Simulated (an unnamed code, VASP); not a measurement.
# Cross-check of Cu2O between VASP and the unnamed code, part 2 of 3

Wanted: the spread between two codes on one cell, functional and k mesh.  The cell is taken from a series of runs on this material, whose earlier steps may have relaxed or scaled it; both programs get it as it stands.

VASP 6.6.1 and the unnamed code.

So far: The structure; VASP: zone-centre phonons, PBEsol.

**2. VASP: zone-centre phonons, PBEsol (continued)**

Level of this step: PBEsol, no spin polarisation; plane waves and PAW (Cu, O) (VASP).

Parts of OUTCAR (step 2):

```text
ion  position               nearest neighbor table
   1  0.250  0.250  0.250-   5 1.84   6 1.84
   2  0.250  0.750  0.750-   5 1.84   6 1.84
   3  0.750  0.750  0.250-   5 1.84   6 1.84
   4  0.750  0.250  0.750-   5 1.84   6 1.84
   5  0.000  0.000  0.000-   1 1.84   2 1.84   3 1.84   4 1.84
   6  0.500  0.500  0.500-   1 1.84   2 1.84   3 1.84   4 1.84

  LATTYP: Found a simple cubic cell.
 ALAT       =     4.2600000000

 Subroutine GETGRP returns: Found 48 space group operations
 (whereof 24 operations were pure point group operations)

The static configuration has the point symmetry T_d .
 The point group associated with its full space group is O_h .

 Found     20 irreducible k-points:

   k-points           NKPTS =     20   k-points in BZ     NKDIM =     20   number of bands    NBANDS=     34

   dimension x,y,z NGX =    32 NGY =   32 NGZ =   32
   dimension x,y,z NGXF=    64 NGYF=   64 NGZF=   64

   ENCUT  =  520.0 eV  38.22 Ry    6.18 a.u.   7.92  7.92  7.92*2*pi/ulx,y,z

   NELECT =      56.0000    total number of electrons

 k-points in reciprocal lattice and weights: Automatic mesh
   0.00000000  0.00000000  0.00000000       0.005
   0.16666667  0.00000000  0.00000000       0.028
   0.33333333  0.00000000  0.00000000       0.028
   0.50000000  0.00000000  0.00000000       0.014
   0.16666667  0.16666667  0.00000000       0.056
   0.33333333  0.16666667  0.00000000       0.111
   0.50000000  0.16666667  0.00000000       0.056
   0.33333333  0.33333333  0.00000000       0.056
   0.50000000  0.33333333  0.00000000       0.056
[...]
0.50000000  0.50000000  0.33333333       0.028
   0.50000000  0.50000000  0.50000000       0.005

 average (electrostatic) potential at core
       1 -65.9200       2 -65.9200       3 -65.9200       4 -65.9200       5 -72.0211
       6 -72.0211

  Total       -1.1890068     -1.1890068     -1.1890068      0.0000000     -0.0000000      0.0000000
  in kB      -24.6414416    -24.6414416    -24.6414416      0.0000000     -0.0000000      0.0000000
  external PRESSURE =     -24.6414416 kB  Pullay stress =       0.0000000 kB

  energy-cutoff  :      520.00
  volume of cell :       77.31
      direct lattice vectors                 reciprocal lattice vectors
     4.260000000  0.000000000  0.000000000     0.234741784  0.000000000  0.000000000
     0.000000000  4.260000000  0.000000000     0.000000000  0.234741784  0.000000000
     0.000000000  0.000000000  4.260000000     0.000000000  0.000000000  0.234741784

 POSITION                                       TOTAL-FORCE (eV/Angst)
 -----------------------------------------------------------------------------------
      1.06500      1.06500      1.06500         0.000000      0.000000     -0.000000
      1.06500      3.19500      3.19500        -0.000000     -0.000000      0.000000
      3.19500      3.19500      1.06500         0.000000     -0.000000     -0.000000
[...]
2     0.00000    -1.71316    -0.00000
    3     0.00000     0.00000    -1.71316

 Eigenvectors and eigenvalues of the dynamical matrix
 ----------------------------------------------------

   1 f  =   18.956613 THz   119.107913 2PiTHz  632.324548 cm-1    78.398217 meV
             X         Y         Z           dx          dy          dz
      1.065000  1.065000  1.065000    -0.128420   -0.128420   -0.155987
      1.065000  3.195000  3.195000     0.128420   -0.128420   -0.155987
      3.195000  3.195000  1.065000     0.128420    0.128420   -0.155987
      3.195000  1.065000  3.195000    -0.128420    0.128420   -0.155987
      0.000000  0.000000  0.000000    -0.000000    0.000000    0.620781
      2.130000  2.130000  2.130000    -0.000000    0.000000    0.620781

   2 f  =   18.956613 THz   119.107913 2PiTHz  632.324548 cm-1    78.398217 meV
             X         Y         Z           dx          dy          dz
      1.065000  1.065000  1.065000     0.073223    0.035693    0.049179
      1.065000  3.195000  3.195000     0.198871   -0.188314   -0.174828
      3.195000  3.195000  1.065000     0.073223    0.035693   -0.049179
      3.195000  1.065000  3.195000     0.198871   -0.188314    0.174828
      0.000000  0.000000  0.000000    -0.541424    0.303692   -0.000000
      2.130000  2.130000  2.130000    -0.541424    0.303692   -0.000000

   3 f  =   18.956613 THz   119.107913 2PiTHz  632.324548 cm-1    78.398217 meV
             X         Y         Z           dx          dy          dz
      1.065000  1.065000  1.065000     0.188314    0.198871    0.174828
      1.065000  3.195000  3.195000    -0.035693    0.073223    0.049179
      3.195000  3.195000  1.065000     0.188314    0.198871   -0.174828
      3.195000  1.065000  3.195000    -0.035693    0.073223   -0.049179
      0.000000  0.000000  0.000000    -0.303692   -0.541424    0.000000
      2.130000  2.130000  2.130000    -0.303692   -0.541424    0.000000

   4 f  =   15.481443 THz    97.272774 2PiTHz  516.405348 cm-1    64.026074 meV
             X         Y         Z           dx          dy          dz
      1.065000  1.065000  1.065000     0.000000   -0.000000    0.000000
      1.065000  3.195000  3.195000    -0.000000   -0.000000    0.000000
      3.195000  3.195000  1.065000    -0.000000    0.000000   -0.000000
      3.195000  1.065000  3.195000    -0.000000    0.000000    0.000000
      0.000000  0.000000  0.000000     0.460848   -0.182248   -0.504385
      2.130000  2.130000  2.130000    -0.460848    0.182248    0.504385

   5 f  =   15.481443 THz    97.272774 2PiTHz  516.405348 cm-1    64.026074 meV
             X         Y         Z           dx          dy          dz
      1.065000  1.065000  1.065000    -0.000000    0.000000   -0.000000
      1.065000  3.195000  3.195000     0.000000    0.000000   -0.000000
      3.195000  3.195000  1.065000     0.000000   -0.000000    0.000000
      3.195000  1.065000  3.195000     0.000000    0.000000   -0.000000
      0.000000  0.000000  0.000000    -0.473243    0.174675   -0.495509
      2.130000  2.130000  2.130000     0.473243   -0.174675    0.495509

   6 f  =   15.481443 THz    97.272774 2PiTHz  516.405348 cm-1    64.026074 meV
             X         Y         Z           dx          dy          dz
      1.065000  1.065000  1.065000     0.000000    0.000000    0.000000
      1.065000  3.195000  3.195000     0.000000   -0.000000   -0.000000
      3.195000  3.195000  1.065000     0.000000    0.000000    0.000000
      3.195000  1.065000  3.195000     0.000000   -0.000000   -0.000000
      0.000000  0.000000  0.000000    -0.252308   -0.660511    0.008130
      2.130000  2.130000  2.130000     0.252308    0.660511   -0.008130

   7 f  =   10.488078 THz    65.898537 2PiTHz  349.844624 cm-1    43.375186 meV
             X         Y         Z           dx          dy          dz
      1.065000  1.065000  1.065000     0.288675    0.288675    0.288675
      1.065000  3.195000  3.195000     0.288675   -0.288675   -0.288675
      3.195000  3.195000  1.065000    -0.288675   -0.288675    0.288675
      3.195000  1.065000  3.195000    -0.288675    0.288675   -0.288675
      0.000000  0.000000  0.000000    -0.000000   -0.000000    0.000000
      2.130000  2.130000  2.130000    -0.000000    0.000000    0.000000

   8 f  =    4.446655 THz    27.939155 2PiTHz  148.324434 cm-1    18.389878 meV
             X         Y         Z           dx          dy          dz
      1.065000  1.065000  1.065000     0.262710   -0.181524   -0.236768
      1.065000  3.195000  3.195000    -0.151803    0.404822    0.349578
      3.195000  3.195000  1.065000     0.008997   -0.435237    0.188778
      3.195000  1.065000  3.195000     0.101910    0.151109   -0.397568
      0.000000  0.000000  0.000000    -0.214725    0.058886    0.092912
      2.130000  2.130000  2.130000    -0.214725    0.058886    0.092912

   9 f  =    4.446655 THz    27.939155 2PiTHz  148.324434 cm-1    18.389878 meV
             X         Y         Z           dx          dy          dz
      1.065000  1.065000  1.065000     0.145928   -0.183534    0.340344
      1.065000  3.195000  3.195000    -0.152689   -0.219277    0.304601
      3.195000  3.195000  1.065000     0.437167    0.107705   -0.285256
      3.195000  1.065000  3.195000    -0.443928    0.071962   -0.249513
      0.000000  0.000000  0.000000     0.013089    0.216011   -0.106654
      2.130000  2.130000  2.130000     0.013089    0.216011   -0.106654

  10 f  =    4.446655 THz    27.939155 2PiTHz  148.324434 cm-1    18.389878 meV
             X         Y         Z           dx          dy          dz
      1.065000  1.065000  1.065000    -0.361365   -0.392760   -0.221367
      1.065000  3.195000  3.195000     0.417778   -0.094517    0.076877
      3.195000  3.195000  1.065000     0.172337    0.140942    0.322317
      3.195000  1.065000  3.195000    -0.115924    0.439186    0.024073
      0.000000  0.000000  0.000000    -0.109219   -0.089882   -0.195446
      2.130000  2.130000  2.130000    -0.109219   -0.089882   -0.195446

  11 f  =    2.500075 THz    15.708434 2PiTHz   83.393524 cm-1    10.339475 meV
             X         Y         Z           dx          dy          dz
      1.065000  1.065000  1.065000     0.270750    0.129240   -0.399990
      1.065000  3.195000  3.195000     0.270750   -0.129240    0.399990
      3.195000  3.195000  1.065000    -0.270750   -0.129240   -0.399990
      3.195000  1.065000  3.195000    -0.270750    0.129240    0.399990
      0.000000  0.000000  0.000000    -0.000000    0.000000    0.000000
      2.130000  2.130000  2.130000    -0.000000    0.000000    0.000000

  12 f  =    2.500075 THz    15.708434 2PiTHz   83.393524 cm-1    10.339475 meV
             X         Y         Z           dx          dy          dz
      1.065000  1.065000  1.065000     0.305551   -0.387252    0.081701
      1.065000  3.195000  3.195000     0.305551    0.387252   -0.081701
      3.195000  3.195000  1.065000    -0.305551    0.387252    0.081701
      3.195000  1.065000  3.195000    -0.305551   -0.387252   -0.081701
      0.000000  0.000000  0.000000     0.000000    0.000000   -0.000000
      2.130000  2.130000  2.130000     0.000000    0.000000   -0.000000

  13 f  =    2.157438 THz    13.555585 2PiTHz   71.964398 cm-1     8.922444 meV
             X         Y         Z           dx          dy          dz
      1.065000  1.065000  1.065000    -0.460934    0.069010    0.391924
      1.065000  3.195000  3.195000     0.460934    0.241221    0.219713
      3.195000  3.195000  1.065000    -0.150703   -0.241221   -0.391924
      3.195000  1.065000  3.195000     0.150703   -0.069010   -0.219713
      0.000000  0.000000  0.000000    -0.000000   -0.000000    0.000000
      2.130000  2.130000  2.130000    -0.000000   -0.000000    0.000000
    [... 43 further lines ...]
      0.000000  0.000000  0.000000    -0.175330    0.056445    0.149992
      2.130000  2.130000  2.130000    -0.175330    0.056445    0.149992

 MACROSCOPIC STATIC DIELECTRIC TENSOR IONIC CONTRIBUTION
 ------------------------------------------------------
           0.962438     0.000000     0.000000
           0.000000     0.962438    -0.000000
           0.000000     0.000000     0.962438
 ------------------------------------------------------

 ELASTIC MODULI CONTR FROM IONIC RELAXATION (kBar)
 Direction    XX          YY          ZZ          XY          YZ          ZX
 --------------------------------------------------------------------------------
 XX          -0.0000      0.0000      0.0000     -0.0000     -0.0000      0.0000
 YY           0.0000     -0.0000      0.0000      0.0000      0.0000      0.0000
 ZZ           0.0000      0.0000     -0.0000      0.0000     -0.0000     -0.0000
 XY          -0.0000      0.0000      0.0000   -611.3817      0.0000      0.0000
 YZ          -0.0000      0.0000     -0.0000      0.0000   -611.3817      0.0000
 ZX           0.0000      0.0000     -0.0000      0.0000      0.0000   -611.3817
 --------------------------------------------------------------------------------

 PIEZOELECTRIC TENSOR IONIC CONTR  for field in x, y, z        (C/m^2)
          XX          YY          ZZ          XY          YZ          ZX
  --------------------------------------------------------------------------------
  x     0.00000    -0.00000    -0.00000    -0.00000     0.00000    -0.00000
  y    -0.00000     0.00000     0.00000     0.00000    -0.00000     0.00000
  z    -0.00000    -0.00000     0.00000     0.00000     0.00000     0.00000
```

Energies printed during the response cycles are not total energies of the cell. With a direct gap this small, the dielectric response converges slowly with the mesh, so tensor and charges are uncertain; a mesh that holds the point of the least gap tends to give too large a tensor.

Wall times of the underlying runs (PBEsol, Cu2O, 6 atoms, k-mesh 6×6×6), on shared hosts:

| program | run | cutoff | hardware | wall time |
| --- | --- | --- | --- | --- |
| VASP | DFPT phonons and dielectric response | 520 eV | 2 MPI ranks of AMD EPYC 7R43 (Zen 3) | not given |
| unnamed code | DFPT phonons | 420 eV | 4 threads of Intel Xeon Platinum 8488C (Sapphire Rapids) | 40 s |

(Part 2 of 3 ends here.)

[Lines on the potential files, build, host, timing and source positions are cut from VASP's logs without a mark.]

[Logs are printed without paths, hosts, clocks, repeated set-up lines and the standing remarks that a program may print on its own settings, such as how far it seeks lower states.]

[Hosts, paths, dates, database ids (printed as entryN), source tags and the programs' standing remarks are cut or masked in the printed files.]
